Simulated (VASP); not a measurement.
# Si27AsC26 (a cell with a defect) in VASP: single point with PBE

Aim: the single point of Si27AsC26 (a cell with a defect) with PBE.

All numbers are computed with VASP 6.6.1; they aren't measurements. Logs are shortened: lines on timing, memory, paths and dates and some standing lists are left out, and cuts for length are marked.

**1. The cell of the first run**

The cell holds a defect, 54 atoms: a = 9.291 Å, b = 9.291 Å, c = 9.291 Å, α = 60.00°, β = 60.00°, γ = 60.00°.

**2. Single point, PBE**

File INCAR:

```
SYSTEM = Si27AsC26
  PREC = Accurate
  ENCUT = 520
  EDIFF = 1E-6
  ISMEAR = 0
  SIGMA = 0.01
  LREAL = Auto
  LASPH = .TRUE.
  NELM = 120
  ALGO = Normal
  ISIF = 2
  LWAVE = .FALSE.
  LCHARG = .FALSE.
  GGA = PE
  NBANDS = 142
  NELECT = 218.0
  GGA_COMPAT = .FALSE.
```

File KPOINTS:

```
Automatic mesh
0
Gamma
  2 2 2
  0.5 0.5 0.5
```

File POSCAR:

```
Si27AsC26
1.0
    0.0000000000      6.5695574980      6.5695574980
    6.5695574980      0.0000000000      6.5695574980
    6.5695574980      6.5695574980      0.0000000000
Si C As
27 26 1
Direct
    0.2508258045      0.2493734528      0.2507978881
    0.2518986159      0.2485776787      0.5832798039
    0.2499969411      0.2488166265      0.9181239756
    0.2503692435      0.5831733928      0.2503411521
    0.2499889748      0.5834326363      0.5835285957
    0.2501982031      0.5831701820      0.9178801959
    0.2505433240      0.9157859648      0.2505449498
    0.2508544339      0.9160574909      0.5840799375
    0.2503924585      0.9156263716      0.9178643229
    0.5833533266      0.2485689992      0.2518545836
    0.5698344386      0.2350951557      0.5697637801
    0.5708870477      0.2361024807      0.9570026361
    0.5835717686      0.5834329739      0.2499543669
    0.5708645751      0.6223718315      0.5707712516
    0.5841718011      0.5829745318      0.9176476642
    0.5841341053      0.9160571487      0.2508203518
    0.5833598887      0.9171384615      0.5832759259
    0.5835817324      0.9152349139      0.9181062740
    0.9181694392      0.2487897358      0.2499726383
    0.9570782803      0.2360997567      0.5708261470
    0.9177610238      0.2493853192      0.9176606690
    0.9179483706      0.5831666660      0.2501530428
    0.9177153798      0.5829994437      0.5840760178
    0.9172186708      0.5824336877      0.9171333998
    0.9179497651      0.9156141731      0.2503532561
    0.9181635909      0.9152718166      0.5835134991
    0.9179810528      0.9154268447      0.9178607780
    0.0006549394     -0.0004666870      0.0006216796
    0.0007245128     -0.0006566629      0.3340360582
    0.0047251785     -0.0058003725      0.6680353196
    0.0009996002      0.3322666790      0.0009661315
    0.0047154786      0.3333345879      0.3289211493
    0.0049141101      0.3333260889      0.6680257907
    0.0006853425      0.6658929951      0.0006407254
    0.0006378876      0.6659210798      0.3342472764
    0.0009887808      0.6662451192      0.6669783513
    0.3340921623     -0.0006796228      0.0006890548
    0.3339643006     -0.0008209565      0.3339400444
    0.3336077402     -0.0011653091      0.6683227785
    0.3289619406      0.3333368046      0.0046835604
    0.3335915787      0.3336271062      0.3335609176
    0.3280002028      0.3337661186      0.6684544843
    0.3342838304      0.6658976291      0.0006219588
    0.3340953692      0.6659551364      0.3340533433
    0.3289820848      0.6699474470      0.6680432386
    0.6681047634     -0.0058151970      0.0046680289
    0.6683935651     -0.0011770670      0.3335658565
    0.6685316674     -0.0067197376      0.6684459062
    0.6680832402      0.3333244443      0.0048757143
    0.6685217969      0.3337457134      0.3279595392
    0.6670350234      0.6662211364      0.0009465548
    0.6681066736      0.6699641775      0.3289129894
    0.6681094879      0.6701493649      0.6680118551
    0.6668392151      0.3321268797      0.6667713711
```

Potentials or basis: VASP PAW PBE potentials, release 64 (Si, C, As).

Started as:

```console
cat potpaw_PBE.64/Si/POTCAR potpaw_PBE.64/C/POTCAR potpaw_PBE.64/As/POTCAR > POTCAR
mpirun -np 1 vasp_std > vasp.out
```

OUTCAR:

```text
SYSTEM = Si27AsC26
   PREC = Accurate
   ENCUT = 520
   EDIFF = 1E-6
   ISMEAR = 0
   LREAL = Auto
   LASPH = .TRUE.
   NELM = 120
   ISIF = 2
   GGA = PE
   NELECT = 218.0

 ion  position               nearest neighbor table
   1  0.251  0.249  0.251-  32 1.87  40 1.87  41 1.89  38 1.90  20 2.86  12 2.86   2 3.09  10 3.09
                             8 3.10  16 3.10  22 3.10   4 3.10   6 3.10  19 3.10   3 3.10   7 3.10
   2  0.252  0.249  0.583-  42 1.87  33 1.87  41 1.89  39 1.89  11 2.83  20 2.86  10 3.08  17 3.08
                             1 3.09   8 3.09   4 3.10   9 3.10   3 3.10   5 3.10  21 3.11  23 3.11
   3  0.250  0.249  0.918-  31 1.89  37 1.89  42 1.89  40 1.90  19 3.08  21 3.09   7 3.09   9 3.09
                            24 3.10   1 3.10  18 3.10   2 3.10   6 3.11   5 3.11  12 3.12  11 3.12
   4  0.250  0.583  0.250-  41 1.89  43 1.89  35 1.89  44 1.90  25 3.09   9 3.09  22 3.09   6 3.09
                             7 3.09   5 3.10  13 3.10  23 3.10  15 3.10   1 3.10   2 3.10  10 3.10
   5  0.250  0.583  0.584-  36 1.89  44 1.89  42 1.89  45 1.90  26 3.08  23 3.09   7 3.09   4 3.10
                            24 3.10   8 3.10  13 3.10   2 3.10   6 3.11   3 3.11  14 3.12  11 3.12
   6  0.250  0.583  0.918-  34 1.89  43 1.89  40 1.90  45 1.90  27 3.09  22 3.09   9 3.09   4 3.09
                             8 3.10   1 3.10  24 3.10  15 3.10   5 3.11   3 3.11  12 3.12  14 3.12
   7  0.251  0.916  0.251-  29 1.90  44 1.90  37 1.90  38 1.90   5 3.09  26 3.09  19 3.09  13 3.09
                             3 3.09  18 3.09  25 3.09   4 3.09   9 3.09   8 3.10   1 3.10  16 3.10
   8  0.251  0.916  0.584-  45 1.87  30 1.87  39 1.89  38 1.90  14 2.86  20 2.86   2 3.09  17 3.09
                            16 3.10   1 3.10  27 3.10   5 3.10   9 3.10   6 3.10  26 3.10   7 3.10
   9  0.250  0.916  0.918-  39 1.89  43 1.89  28 1.89  37 1.90   4 3.09  25 3.09  27 3.09   6 3.09
[... 62 lines left out ...]
  53  0.668  0.670  0.668-  14 1.86  17 1.87  23 1.89  15 1.89
  54  0.667  0.332  0.667-  12 2.20  20 2.20  14 2.20  11 2.21

  LATTYP: Found a face centered cubic cell.
 ALAT       =    13.1391149960

  Lattice vectors:

 A1 = (   0.0000000000,   6.5695574980,   6.5695574980)
 A2 = (   6.5695574980,   0.0000000000,   6.5695574980)
 A3 = (   6.5695574980,   6.5695574980,   0.0000000000)

Analysis of symmetry for initial positions (statically):
=====================================================================
 Subroutine PRICEL returns:
 Original cell was already a primitive cell.

 Routine SETGRP: Setting up the symmetry group for a
 face centered cubic supercell.

 Subroutine GETGRP returns: Found  1 space group operations
 (whereof  1 operations were pure point group operations)
 out of a pool of 48 trial point group operations.

The static configuration has the point symmetry C_1 .

Analysis of symmetry for dynamics (positions and initial velocities):
=====================================================================
 Subroutine PRICEL returns:
 Original cell was already a primitive cell.

 Routine SETGRP: Setting up the symmetry group for a
 face centered cubic supercell.

 Subroutine GETGRP returns: Found  1 space group operations
 (whereof  1 operations were pure point group operations)
 out of a pool of 48 trial point group operations.

The dynamic configuration has the point symmetry C_1 .

 Subroutine INISYM returns: Found  1 space group operations
 (whereof  1 operations are pure point group operations),
 and found     1 'primitive' translations

----------------------------------------------------------------------------------------

                                     Primitive cell

  volume of cell :     567.0722

  direct lattice vectors                    reciprocal lattice vectors
     0.000000000  6.569557498  6.569557498    -0.076108627  0.076108627  0.076108627
     6.569557498  0.000000000  6.569557498     0.076108627 -0.076108627  0.076108627
     6.569557498  6.569557498  0.000000000     0.076108627  0.076108627 -0.076108627

  length of vectors
     9.290757312  9.290757312  9.290757312     0.131824009  0.131824009  0.131824009

  position of ions in fractional coordinates (direct lattice)
     0.250825805  0.249373453  0.250797888
     0.251898616  0.248577679  0.583279804
     0.249996941  0.248816627  0.918123976
     0.250369244  0.583173393  0.250341152
     0.249988975  0.583432636  0.583528596
[... 119 lines left out ...]
     0.038054313 -0.038054313  0.038054313     0.000000000  0.500000000  0.000000000
     0.038054313  0.038054313 -0.038054313     0.000000000  0.000000000  0.500000000

  Length of vectors
     0.065912004  0.065912004  0.065912004

  Shift w.r.t. Gamma in fractional coordinates (k-lattice)
     0.500000000  0.500000000  0.500000000

 Subroutine IBZKPT returns following result:
 ===========================================

 Found     16 irreducible k-points:

 Following reciprocal coordinates:
            Coordinates               Weight
  0.250000  0.250000  0.250000      2.000000
  0.250000  0.000000  0.000000      2.000000
  0.000000  0.000000 -0.250000      2.000000
  0.000000  0.250000  0.000000      2.000000
 -0.250000  0.250000  0.250000      2.000000
  0.250000 -0.250000  0.250000      2.000000
[... 8 lines left out ...]
  0.000000  0.250000  0.500000      2.000000
  0.500000  0.250000  0.000000      2.000000
   k-points           NKPTS =     16   k-points in BZ     NKDIM =     16   number of bands    NBANDS=    142
   number of dos      NEDOS =    301   number of ions     NIONS =     54
   total plane-waves  NPLWV = 343000
   dimension x,y,z NGX =    70 NGY =   70 NGZ =   70
   dimension x,y,z NGXF=   140 NGYF=  140 NGZF=  140
   ions per type =              27  26   1
   NGX,Y,Z   is equivalent  to a cutoff of  12.53, 12.53, 12.53 a.u.
   NGXF,Y,Z  is equivalent  to a cutoff of  25.05, 25.05, 25.05 a.u.
 SYSTEM =  Si27AsC26
   PREC   = accura    normal or accurate (medium, high low for compatibility)
   ISTART =      0    job   : 0-new  1-cont  2-samecut
   ICHARG =      2    charge: 1-file 2-atom 10-const
   ISPIN  =      1    spin polarized calculation?
   LNONCOLLINEAR =      F non collinear calculations
   LSORBIT =      F    spin-orbit coupling
   LASPH  =      T    aspherical Exc in radial PAW
   ENCUT  =  520.0 eV  38.22 Ry    6.18 a.u.  17.27 17.27 17.27*2*pi/ulx,y,z
   NELM   =    120;   NELMIN=  2; NELMDL= -5     # of ELM steps
   EDIFF  = 0.1E-05   stopping-criterion for ELM
   LREAL  =      T    real-space projection
   EDIFFG = 0.1E-04   stopping-criterion for IOM
   NSW    =      0    number of steps for IOM
   IBRION =     -1    ionic relax: 0-MD 1-quasi-New 2-CG
   NFREE  =      0    steps in history (QN), initial steepest desc. (CG)
   ISIF   =      2    stress and relaxation
   ISYM   =      2    0-nonsym 1-usesym 2-fastsym
   POTIM  = 0.5000    time-step for ionic-motion
   TEBEG  =    0.0;   TEEND  =   0.0 temperature during run
   PSTRESS=    0.0 pullay stress
   NELECT =     218.0000    total number of electrons
   NUPDOWN=      -1.0000    fix difference up-down
   EMIN   =  10.00;   EMAX   =-10.00  energy-range for DOS
   EFERMI =   0.00;   METHOD = LEGACY
   ISMEAR =     0;   SIGMA  =   0.01  broadening in eV -4-tet -1-fermi 0-gaus
   EFERMI_NEDOS =   21; number of points for ismear=-14 and -15
   IALGO  =     38    algorithm
   IMIX   =      4    mixing-type and parameters
     AMIX     =   0.40;   BMIX     =  1.00
     AMIX_MAG =   1.60;   BMIX_MAG =  1.00
  volume/ion in A,a.u.               =      10.50        70.87
  Fermi-wavevector in a.u.,A,eV,Ry     =   1.190367  2.249467 19.279096  1.416974
  Thomas-Fermi vector in A             =   2.326453
   LORBIT       =      0    0 simple, 1 ext, 2 COOP (PROOUT), +10 PAW based schemes
   GGA     = PE    functional components
   LHFCALC =     F    Hartree Fock is set to
   AEXX    =    0.0000 exact exchange contribution
   IVDW    =     0    specifies the selected vdW correction
   LEPSILON=     F    determine dielectric tensor
   LRPA    =     F    only Hartree local field effects (RPA)
 non-spin polarized calculation
 Gauss-broadening in eV      SIGMA  =   0.01
  energy-cutoff  :      520.00
  volume of cell :      567.07
 maximum number of plane-waves:     15286
 NGX is ok and might be reduce to    70
   NGX = 35   NGY = 35   NGZ = 35

 number of electron     217.9999999 magnetization

 Free energy of the ion-electron system (eV)
  ---------------------------------------------------
  ext. energy  EPLUGINS =         0.00000000
  ---------------------------------------------------
  free energy    TOTEN  =      -388.23032134 eV

  energy without entropy =     -388.23032134  energy(sigma->0) =     -388.23032134

 E-fermi :  10.2838     XC(G=0): -11.3860

 val. band max:       10.1856622064   @ k =   0.0000   0.0000  -0.2500
 cond. band min:      10.3786041293   @ k =   0.0000   0.0000  -0.2500
 fundamental gap:      0.1929419229
 Fermi energy:        10.2837599611

 k-point     1 :       0.2500    0.2500    0.2500
  band No.  band energies     occupation
      1      -7.2010      2.00000
      2      -6.1499      2.00000
      3      -5.5150      2.00000
      4      -5.5142      2.00000
      5      -5.4384      2.00000
      6      -5.1340      2.00000
[... 1973 lines left out ...]
    120      12.8087      0.00000
    121      12.8545      0.00000
 [bands above 121 left out]

------------------------ aborting loop because EDIFF is reached ----------------------------------------

  FORCE on cell =-STRESS in cart. coord.  units (eV):
  Direction    XX          YY          ZZ          XY          YZ          ZX
  --------------------------------------------------------------------------------------
  -------------------------------------------------------------------------------------
  Total       31.1843592     31.2068352     31.1883596     -0.1631727     -0.1828507     -0.1984884
  in kB       88.1067248     88.1702273     88.1180273     -0.4610200     -0.5166172     -0.5607990
  external PRESSURE =      88.1316598 kB  Pullay stress =       0.0000000 kB

 VOLUME and BASIS-vectors are now :
 -----------------------------------------------------------------------------
  energy-cutoff  :      520.00
  volume of cell :      567.07
      direct lattice vectors                 reciprocal lattice vectors
     0.000000000  6.569557498  6.569557498    -0.076108627  0.076108627  0.076108627
     6.569557498  0.000000000  6.569557498     0.076108627 -0.076108627  0.076108627
     6.569557498  6.569557498  0.000000000     0.076108627  0.076108627 -0.076108627

 POSITION                                       TOTAL-FORCE (eV/Angst)
 -----------------------------------------------------------------------------------
      3.28590      3.29545      3.28609        -0.028606      0.085990     -0.026050
      5.46494      5.48675      3.28791         0.092839     -0.053444     -0.055081
      7.66628      7.67404      3.27698         0.002312      0.000209      0.046169
      5.47582      3.28945      5.47601         0.031878      0.039287      0.034742
      7.66642      5.47584      5.47521         0.000221      0.043701     -0.007113
      9.86124      7.67376      5.47486        -0.012946     -0.015078     -0.019449
[... 46 lines left out ...]
      8.79113      8.77773      8.79177        -0.006637     -0.037114     -0.011164
      6.56232      8.76123      6.56277        -0.008713     -0.013128     -0.009907
 -----------------------------------------------------------------------------------
    total drift:                                0.003858      0.011694     -0.002487

  FREE ENERGIE OF THE ION-ELECTRON SYSTEM (eV)
  ---------------------------------------------------
  free  energy   TOTEN  =      -388.2303213430 eV

  energy  without entropy=     -388.2303213430  energy(sigma->0) =     -388.23032134
```

Wall time 57 min (1 thread of Intel Xeon 8259CL, shared host); peak memory 1.2 GiB.

Results:

```
Free energy   : -388.2303 eV
Largest force : 0.121 eV/Å
```

Forces on the atoms (eV/Å):
```
Si  -0.029  0.086 -0.026
Si   0.093 -0.053 -0.055
Si   0.002  0.000  0.046
Si   0.032  0.039  0.035
Si   0.000  0.044 -0.007
Si  -0.013 -0.015 -0.019
Si   0.026  0.028  0.035
Si  -0.024 -0.028  0.084
Si   0.035  0.035  0.039
Si  -0.055 -0.058  0.091
Si   0.045  0.045  0.040
Si   0.069  0.068 -0.011
Si  -0.010  0.043  0.002
Si   0.068 -0.003  0.064
Si   0.063 -0.027 -0.035
Si   0.082 -0.034 -0.022
Si  -0.051  0.092 -0.055
Si  -0.001  0.003  0.044
Si   0.048 -0.005  0.008
Si  -0.010  0.065  0.067
Si  -0.023  0.058 -0.030
Si  -0.021 -0.020 -0.015
Si  -0.031 -0.022  0.058
Si   0.058  0.056  0.052
Si   0.040  0.026  0.033
Si   0.042  0.004 -0.006
Si  -0.016 -0.016 -0.026
C   -0.010 -0.019 -0.006
C   -0.012 -0.005 -0.018
C   -0.025  0.001 -0.044
C   -0.014 -0.054 -0.012
C   -0.029 -0.045 -0.001
C   -0.033 -0.010 -0.010
C    0.024  0.022  0.027
C   -0.011  0.002 -0.013
C   -0.011 -0.014 -0.048
C   -0.014 -0.010 -0.010
C   -0.028 -0.028 -0.025
C   -0.003 -0.003  0.031
C   -0.003 -0.047 -0.030
C   -0.003  0.033 -0.001
C   -0.085  0.007  0.006
C   -0.018 -0.002 -0.006
C   -0.013 -0.018 -0.015
C   -0.002 -0.030 -0.044
C   -0.044  0.001 -0.024
C    0.031 -0.006 -0.001
C    0.006 -0.087  0.003
C   -0.017 -0.009 -0.032
C    0.009  0.003 -0.084
C   -0.050 -0.012 -0.009
C   -0.046 -0.029 -0.003
C   -0.007 -0.037 -0.011
As  -0.009 -0.013 -0.010
```

Levels at points of the mesh, in eV from the Fermi level:
| k point | band 105 | band 106 | band 107 | band 108 | band 109 | band 110 | band 111 | band 112 | band 113 | band 114 |
| --- | --- | --- | --- | --- | --- | --- | --- | --- | --- | --- |
| (0.25, 0.25, 0.25) | -2.65 | -2.65 | -2.13 | -2.13 | -0.13 | 0.14 | 0.14 | 0.77 | 0.88 | 0.88 |

Caveat: the cell carries a net charge on a neutralising background, which shifts energy and pressure; the cell is charged against a uniform background, so pressure and absolute levels hang on convention.
